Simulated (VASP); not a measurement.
# LiAg3 (Pm-3m) in VASP: single point with LDA

Aim: the single point of LiAg3 with LDA.

Program: VASP 6.6.1. These are calculated values, not measurements. Logs are shortened: lines on timing, memory, paths and dates and some standing lists are left out, and cuts for length are marked.

**1. The cell of the first run**

The structure is cubic, space group Pm-3m (No. 221). Conventional cell: a = 4.043 Å, b = 4.043 Å, c = 4.043 Å, α = 90.00°, β = 90.00°, γ = 90.00°. Within 3.8 Å of Li (site symmetry m-3m) lie 12 Ag at 2.86 Å. Ag (site symmetry 4/mmm) has 4 Li at 2.86 Å and 8 Ag at 2.86 Å within 3.8 Å.

**2. Single point, LDA (strained)**

Input file INCAR:

```
SYSTEM = LiAg3
  PREC = Accurate
  ENCUT = 520
  EDIFF = 1E-6
  ISMEAR = 0
  SIGMA = 0.1
  LREAL = .False.
  LASPH = .True.
  NELM = 100
  ALGO = Normal
  ISIF = 2
  LWAVE = .False.
  LCHARG = .False.
  GGA = CA
  NBANDS = 26
```

Input file KPOINTS:

```
regular mesh
0
Gamma
  10 10 10
  0 0 0
```

Input file POSCAR:

```
LiAg3
1.0
    4.0430645250      0.0000000000      0.0000000000
    0.0000000000      4.0430645250      0.0000000000
    0.0000000000      0.0000000000      4.0430645250
Li Ag
1 3
Direct
    0.0000000000      0.0000000000      0.0000000000
    0.0000000000      0.5000000000      0.5000000000
    0.5000000000      0.0000000000      0.5000000000
    0.5000000000      0.5000000000      0.0000000000
```

Potentials or basis: VASP PAW LDA potentials, release 64 (Li_sv, Ag).

Started as:

```bash
$ cat potpaw_LDA.64/Li_sv/POTCAR potpaw_LDA.64/Ag/POTCAR > POTCAR
$ mpirun -np 1 vasp_std > vasp.out
```

OUTCAR:

```text
SYSTEM = LiAg3
   PREC = Accurate
   ENCUT = 520
   EDIFF = 1E-6
   ISMEAR = 0
   LREAL = .False.
   LASPH = .True.
   NELM = 100
   ISIF = 2
   GGA = CA

 ion  position               nearest neighbor table
   1  0.000  0.000  0.000-   2 2.86   3 2.86   4 2.86   2 2.86   3 2.86   2 2.86   4 2.86   2 2.86
                             3 2.86   4 2.86   3 2.86   4 2.86
   2  0.000  0.500  0.500-   1 2.86   3 2.86   4 2.86   1 2.86   4 2.86   1 2.86   3 2.86   1 2.86
                             3 2.86   4 2.86   4 2.86   3 2.86
   3  0.500  0.000  0.500-   1 2.86   2 2.86   4 2.86   1 2.86   4 2.86   2 2.86   4 2.86   4 2.86
                             1 2.86   2 2.86   1 2.86   2 2.86
   4  0.500  0.500  0.000-   1 2.86   2 2.86   3 2.86   2 2.86   3 2.86   1 2.86   3 2.86   3 2.86
                             1 2.86   2 2.86   2 2.86   1 2.86

  LATTYP: Found a simple cubic cell.
 ALAT       =     4.0430645250

  Lattice vectors:

 A1 = (   4.0430645250,   0.0000000000,   0.0000000000)
 A2 = (   0.0000000000,   4.0430645250,   0.0000000000)
 A3 = (   0.0000000000,   0.0000000000,   4.0430645250)

Analysis of symmetry for initial positions (statically):
=====================================================================
 Subroutine PRICEL returns:
 Original cell was already a primitive cell.

 Routine SETGRP: Setting up the symmetry group for a
 simple cubic supercell.

 Subroutine GETGRP returns: Found 48 space group operations
 (whereof 48 operations were pure point group operations)
 out of a pool of 48 trial point group operations.

The static configuration has the point symmetry O_h .

Analysis of symmetry for dynamics (positions and initial velocities):
=====================================================================
 Subroutine PRICEL returns:
 Original cell was already a primitive cell.

 Routine SETGRP: Setting up the symmetry group for a
 simple cubic supercell.

 Subroutine GETGRP returns: Found 48 space group operations
 (whereof 48 operations were pure point group operations)
 out of a pool of 48 trial point group operations.

The dynamic configuration has the point symmetry O_h .

 Subroutine INISYM returns: Found 48 space group operations
 (whereof 48 operations are pure point group operations),
 and found     1 'primitive' translations

----------------------------------------------------------------------------------------

                                     Primitive cell

  volume of cell :      66.0894

  direct lattice vectors                    reciprocal lattice vectors
     4.043064525  0.000000000  0.000000000     0.247337136  0.000000000  0.000000000
     0.000000000  4.043064525  0.000000000     0.000000000  0.247337136  0.000000000
     0.000000000  0.000000000  4.043064525     0.000000000  0.000000000  0.247337136

  length of vectors
     4.043064525  4.043064525  4.043064525     0.247337136  0.247337136  0.247337136

  position of ions in fractional coordinates (direct lattice)
     0.000000000  0.000000000  0.000000000
     0.000000000  0.500000000  0.500000000
     0.500000000  0.000000000  0.500000000
     0.500000000  0.500000000  0.000000000

  ion indices of the primitive-cell ions
   primitive index   ion index
                 1           1
                 2           2
                 3           3
                 4           4

----------------------------------------------------------------------------------------

 KPOINTS: regular mesh

Automatic generation of k-mesh.
 Grid dimensions read from file:
 generate k-points for:   10   10   10

 Generating k-lattice:

  Cartesian coordinates                     Fractional coordinates (reciprocal lattice)
     0.024733714  0.000000000  0.000000000     0.100000000  0.000000000  0.000000000
     0.000000000  0.024733714  0.000000000     0.000000000  0.100000000  0.000000000
     0.000000000  0.000000000  0.024733714     0.000000000  0.000000000  0.100000000

  Length of vectors
     0.024733714  0.024733714  0.024733714

  Shift w.r.t. Gamma in fractional coordinates (k-lattice)
     0.000000000  0.000000000  0.000000000

 Subroutine IBZKPT returns following result:
 ===========================================

 Found     56 irreducible k-points:

 Following reciprocal coordinates:
            Coordinates               Weight
  0.000000  0.000000  0.000000      1.000000
  0.100000  0.000000  0.000000      6.000000
  0.200000  0.000000  0.000000      6.000000
  0.300000  0.000000  0.000000      6.000000
  0.400000  0.000000  0.000000      6.000000
  0.500000  0.000000  0.000000      3.000000
[... 16 lines left out ...]
  0.200000  0.100000  0.100000     24.000000
  0.300000  0.100000  0.100000     24.000000
 [... further k-points ...]
   k-points           NKPTS =     56   k-points in BZ     NKDIM =     56   number of bands    NBANDS=     26
   number of dos      NEDOS =    301   number of ions     NIONS =      4
   total plane-waves  NPLWV =  27000
   dimension x,y,z NGX =    30 NGY =   30 NGZ =   30
   dimension x,y,z NGXF=    60 NGYF=   60 NGZF=   60
   ions per type =               1   3
   NGX,Y,Z   is equivalent  to a cutoff of  12.34, 12.34, 12.34 a.u.
   NGXF,Y,Z  is equivalent  to a cutoff of  24.67, 24.67, 24.67 a.u.
 SYSTEM =  LiAg3
   PREC   = accura    normal or accurate (medium, high low for compatibility)
   ISTART =      0    job   : 0-new  1-cont  2-samecut
   ICHARG =      2    charge: 1-file 2-atom 10-const
   ISPIN  =      1    spin polarized calculation?
   LNONCOLLINEAR =      F non collinear calculations
   LSORBIT =      F    spin-orbit coupling
   LASPH  =      T    aspherical Exc in radial PAW
   ENCUT  =  520.0 eV  38.22 Ry    6.18 a.u.   7.52  7.52  7.52*2*pi/ulx,y,z
   NELM   =    100;   NELMIN=  2; NELMDL= -5     # of ELM steps
   EDIFF  = 0.1E-05   stopping-criterion for ELM
   LREAL  =      F    real-space projection
   EDIFFG = 0.1E-04   stopping-criterion for IOM
   NSW    =      0    number of steps for IOM
   IBRION =     -1    ionic relax: 0-MD 1-quasi-New 2-CG
   NFREE  =      0    steps in history (QN), initial steepest desc. (CG)
   ISIF   =      2    stress and relaxation
   ISYM   =      2    0-nonsym 1-usesym 2-fastsym
   POTIM  = 0.5000    time-step for ionic-motion
   TEBEG  =    0.0;   TEEND  =   0.0 temperature during run
   PSTRESS=    0.0 pullay stress
   NELECT =      36.0000    total number of electrons
   NUPDOWN=      -1.0000    fix difference up-down
   EMIN   =  10.00;   EMAX   =-10.00  energy-range for DOS
   EFERMI =   0.00;   METHOD = LEGACY
   ISMEAR =     0;   SIGMA  =   0.10  broadening in eV -4-tet -1-fermi 0-gaus
   EFERMI_NEDOS =   21; number of points for ismear=-14 and -15
   IALGO  =     38    algorithm
   IMIX   =      4    mixing-type and parameters
     AMIX     =   0.40;   BMIX     =  1.00
     AMIX_MAG =   1.60;   BMIX_MAG =  1.00
  volume/ion in A,a.u.               =      16.52       111.50
  Fermi-wavevector in a.u.,A,eV,Ry     =   1.337001  2.526565 24.321381  1.787571
  Thomas-Fermi vector in A             =   2.465584
   LORBIT       =      0    0 simple, 1 ext, 2 COOP (PROOUT), +10 PAW based schemes
   GGA     = CA    functional components
   LHFCALC =     F    Hartree Fock is set to
   AEXX    =    0.0000 exact exchange contribution
   IVDW    =     0    specifies the selected vdW correction
   LEPSILON=     F    determine dielectric tensor
   LRPA    =     F    only Hartree local field effects (RPA)
 non-spin polarized calculation
 Gauss-broadening in eV      SIGMA  =   0.10
  energy-cutoff  :      520.00
  volume of cell :       66.09
 maximum number of plane-waves:      1806
   NGX = 15   NGY = 15   NGZ = 15

 number of electron      35.9999963 magnetization

 Free energy of the ion-electron system (eV)
  ---------------------------------------------------
  ext. energy  EPLUGINS =         0.00000000
  ---------------------------------------------------
  free energy    TOTEN  =       -13.88577637 eV

  energy without entropy =      -13.87865174  energy(sigma->0) =      -13.88221405

 E-fermi :   6.6186     XC(G=0): -11.5621

 val. band max:        6.5966084560   @ k =   0.5000   0.5000   0.1000
 cond. band min:       6.6238222650   @ k =   0.5000   0.5000   0.0000
 fundamental gap:      0.0272138090
 Fermi energy:         6.6185955259

 k-point     1 :       0.0000    0.0000    0.0000
  band No.  band energies     occupation
      1     -38.2375      2.00000
      2      -0.6416      2.00000
      3       0.3726      2.00000
      4       0.6887      2.00000
      5       0.6887      2.00000
      6       0.6887      2.00000
[... 18 lines left out ...]
     25      16.3446      0.00000
     26      16.3446      0.00000

 k-point     2 :       0.1000    0.0000    0.0000
  band No.  band energies     occupation
      1     -38.2374      2.00000
      2      -0.5500      2.00000
      3       0.4267      2.00000
      4       0.7061      2.00000
      5       0.7318      2.00000
      6       0.7318      2.00000
[... 18 lines left out ...]
     25      16.2403      0.00000
     26      16.4325      0.00000

 k-point     3 :       0.2000    0.0000    0.0000
  band No.  band energies     occupation
      1     -38.2374      2.00000
      2      -0.2912      2.00000
      3       0.5718      2.00000
      4       0.7537      2.00000
      5       0.8590      2.00000
      6       0.8590      2.00000
[... 18 lines left out ...]
     25      15.6124      0.00000
     26      16.5161      0.00000

 k-point     4 :       0.3000    0.0000    0.0000
  band No.  band energies     occupation
      1     -38.2372      2.00000
      2       0.0726      2.00000
      3       0.7284      2.00000
      4       0.8174      2.00000
      5       1.0627      2.00000
      6       1.0627      2.00000
[... 18 lines left out ...]
     25      15.2962      0.00000
     26      15.4684      0.00000
[... 496 lines left out ...]
      1     -38.2374      2.00000
      2      -0.3764      2.00000
      3       0.5356      2.00000
      4       0.7468      2.00000
      5       0.8111      2.00000
      6       0.8111      2.00000
[... 18 lines left out ...]
     25      15.8622      0.00000
     26      16.2920      0.00000

 k-point    23 :       0.2000    0.1000    0.1000
  band No.  band energies     occupation
      1     -38.2373      2.00000
      2      -0.1383      2.00000
      3       0.6799      2.00000
      4       0.8127      2.00000
      5       0.9188      2.00000
      6       0.9241      2.00000
[... 18 lines left out ...]
     25      16.1907      0.00000
     26      16.4446      0.00000

 k-point    24 :       0.3000    0.1000    0.1000
  band No.  band energies     occupation
      1     -38.2372      2.00000
      2       0.1957      2.00000
      3       0.8300      2.00000
      4       0.9086      2.00000
      5       1.0766      2.00000
      6       1.1028      2.00000
[... 18 lines left out ...]
     25      16.3671      0.00000
     26      16.9962      0.00000

 [... further k-points ...]
[... 5 lines left out ...]
  --------------------------------------------------------------------------------------
  -------------------------------------------------------------------------------------
  Total       -2.6031018     -2.6031018     -2.6031018      0.0000000      0.0000000      0.0000000
  in kB      -63.1058636    -63.1058636    -63.1058636      0.0000000      0.0000000      0.0000000
  external PRESSURE =     -63.1058636 kB  Pullay stress =       0.0000000 kB

 VOLUME and BASIS-vectors are now :
 -----------------------------------------------------------------------------
  energy-cutoff  :      520.00
  volume of cell :       66.09
      direct lattice vectors                 reciprocal lattice vectors
     4.043064525  0.000000000  0.000000000     0.247337136  0.000000000  0.000000000
     0.000000000  4.043064525  0.000000000     0.000000000  0.247337136  0.000000000
     0.000000000  0.000000000  4.043064525     0.000000000  0.000000000  0.247337136

 POSITION                                       TOTAL-FORCE (eV/Angst)
 -----------------------------------------------------------------------------------
      0.00000      0.00000      0.00000         0.000000      0.000000      0.000000
      0.00000      2.02153      2.02153         0.000000      0.000000      0.000000
      2.02153      0.00000      2.02153         0.000000      0.000000      0.000000
      2.02153      2.02153      0.00000         0.000000      0.000000      0.000000
 -----------------------------------------------------------------------------------
    total drift:                                0.000000      0.000000     -0.000000

  FREE ENERGIE OF THE ION-ELECTRON SYSTEM (eV)
  ---------------------------------------------------
  free  energy   TOTEN  =       -13.8857763730 eV

  energy  without entropy=      -13.8786517367  energy(sigma->0) =      -13.88221405
```

Wall time 48 s (1 thread of Intel Xeon Platinum 8488C (Sapphire Rapids), shared host); peak memory 0.2 GiB.

Results:

```yaml
Free_energy: -13.8858 eV
Band_gap_on_the_k_mesh: zero (bands 18 and 19 overlap by 2.06 eV)
```

Caveat: the cell differs from its parent crystal (strained); the cutoff is under 1.25 times the usual one of these potentials, so pressure, stress and relaxed cells hold a basis-set (Pulay) error.
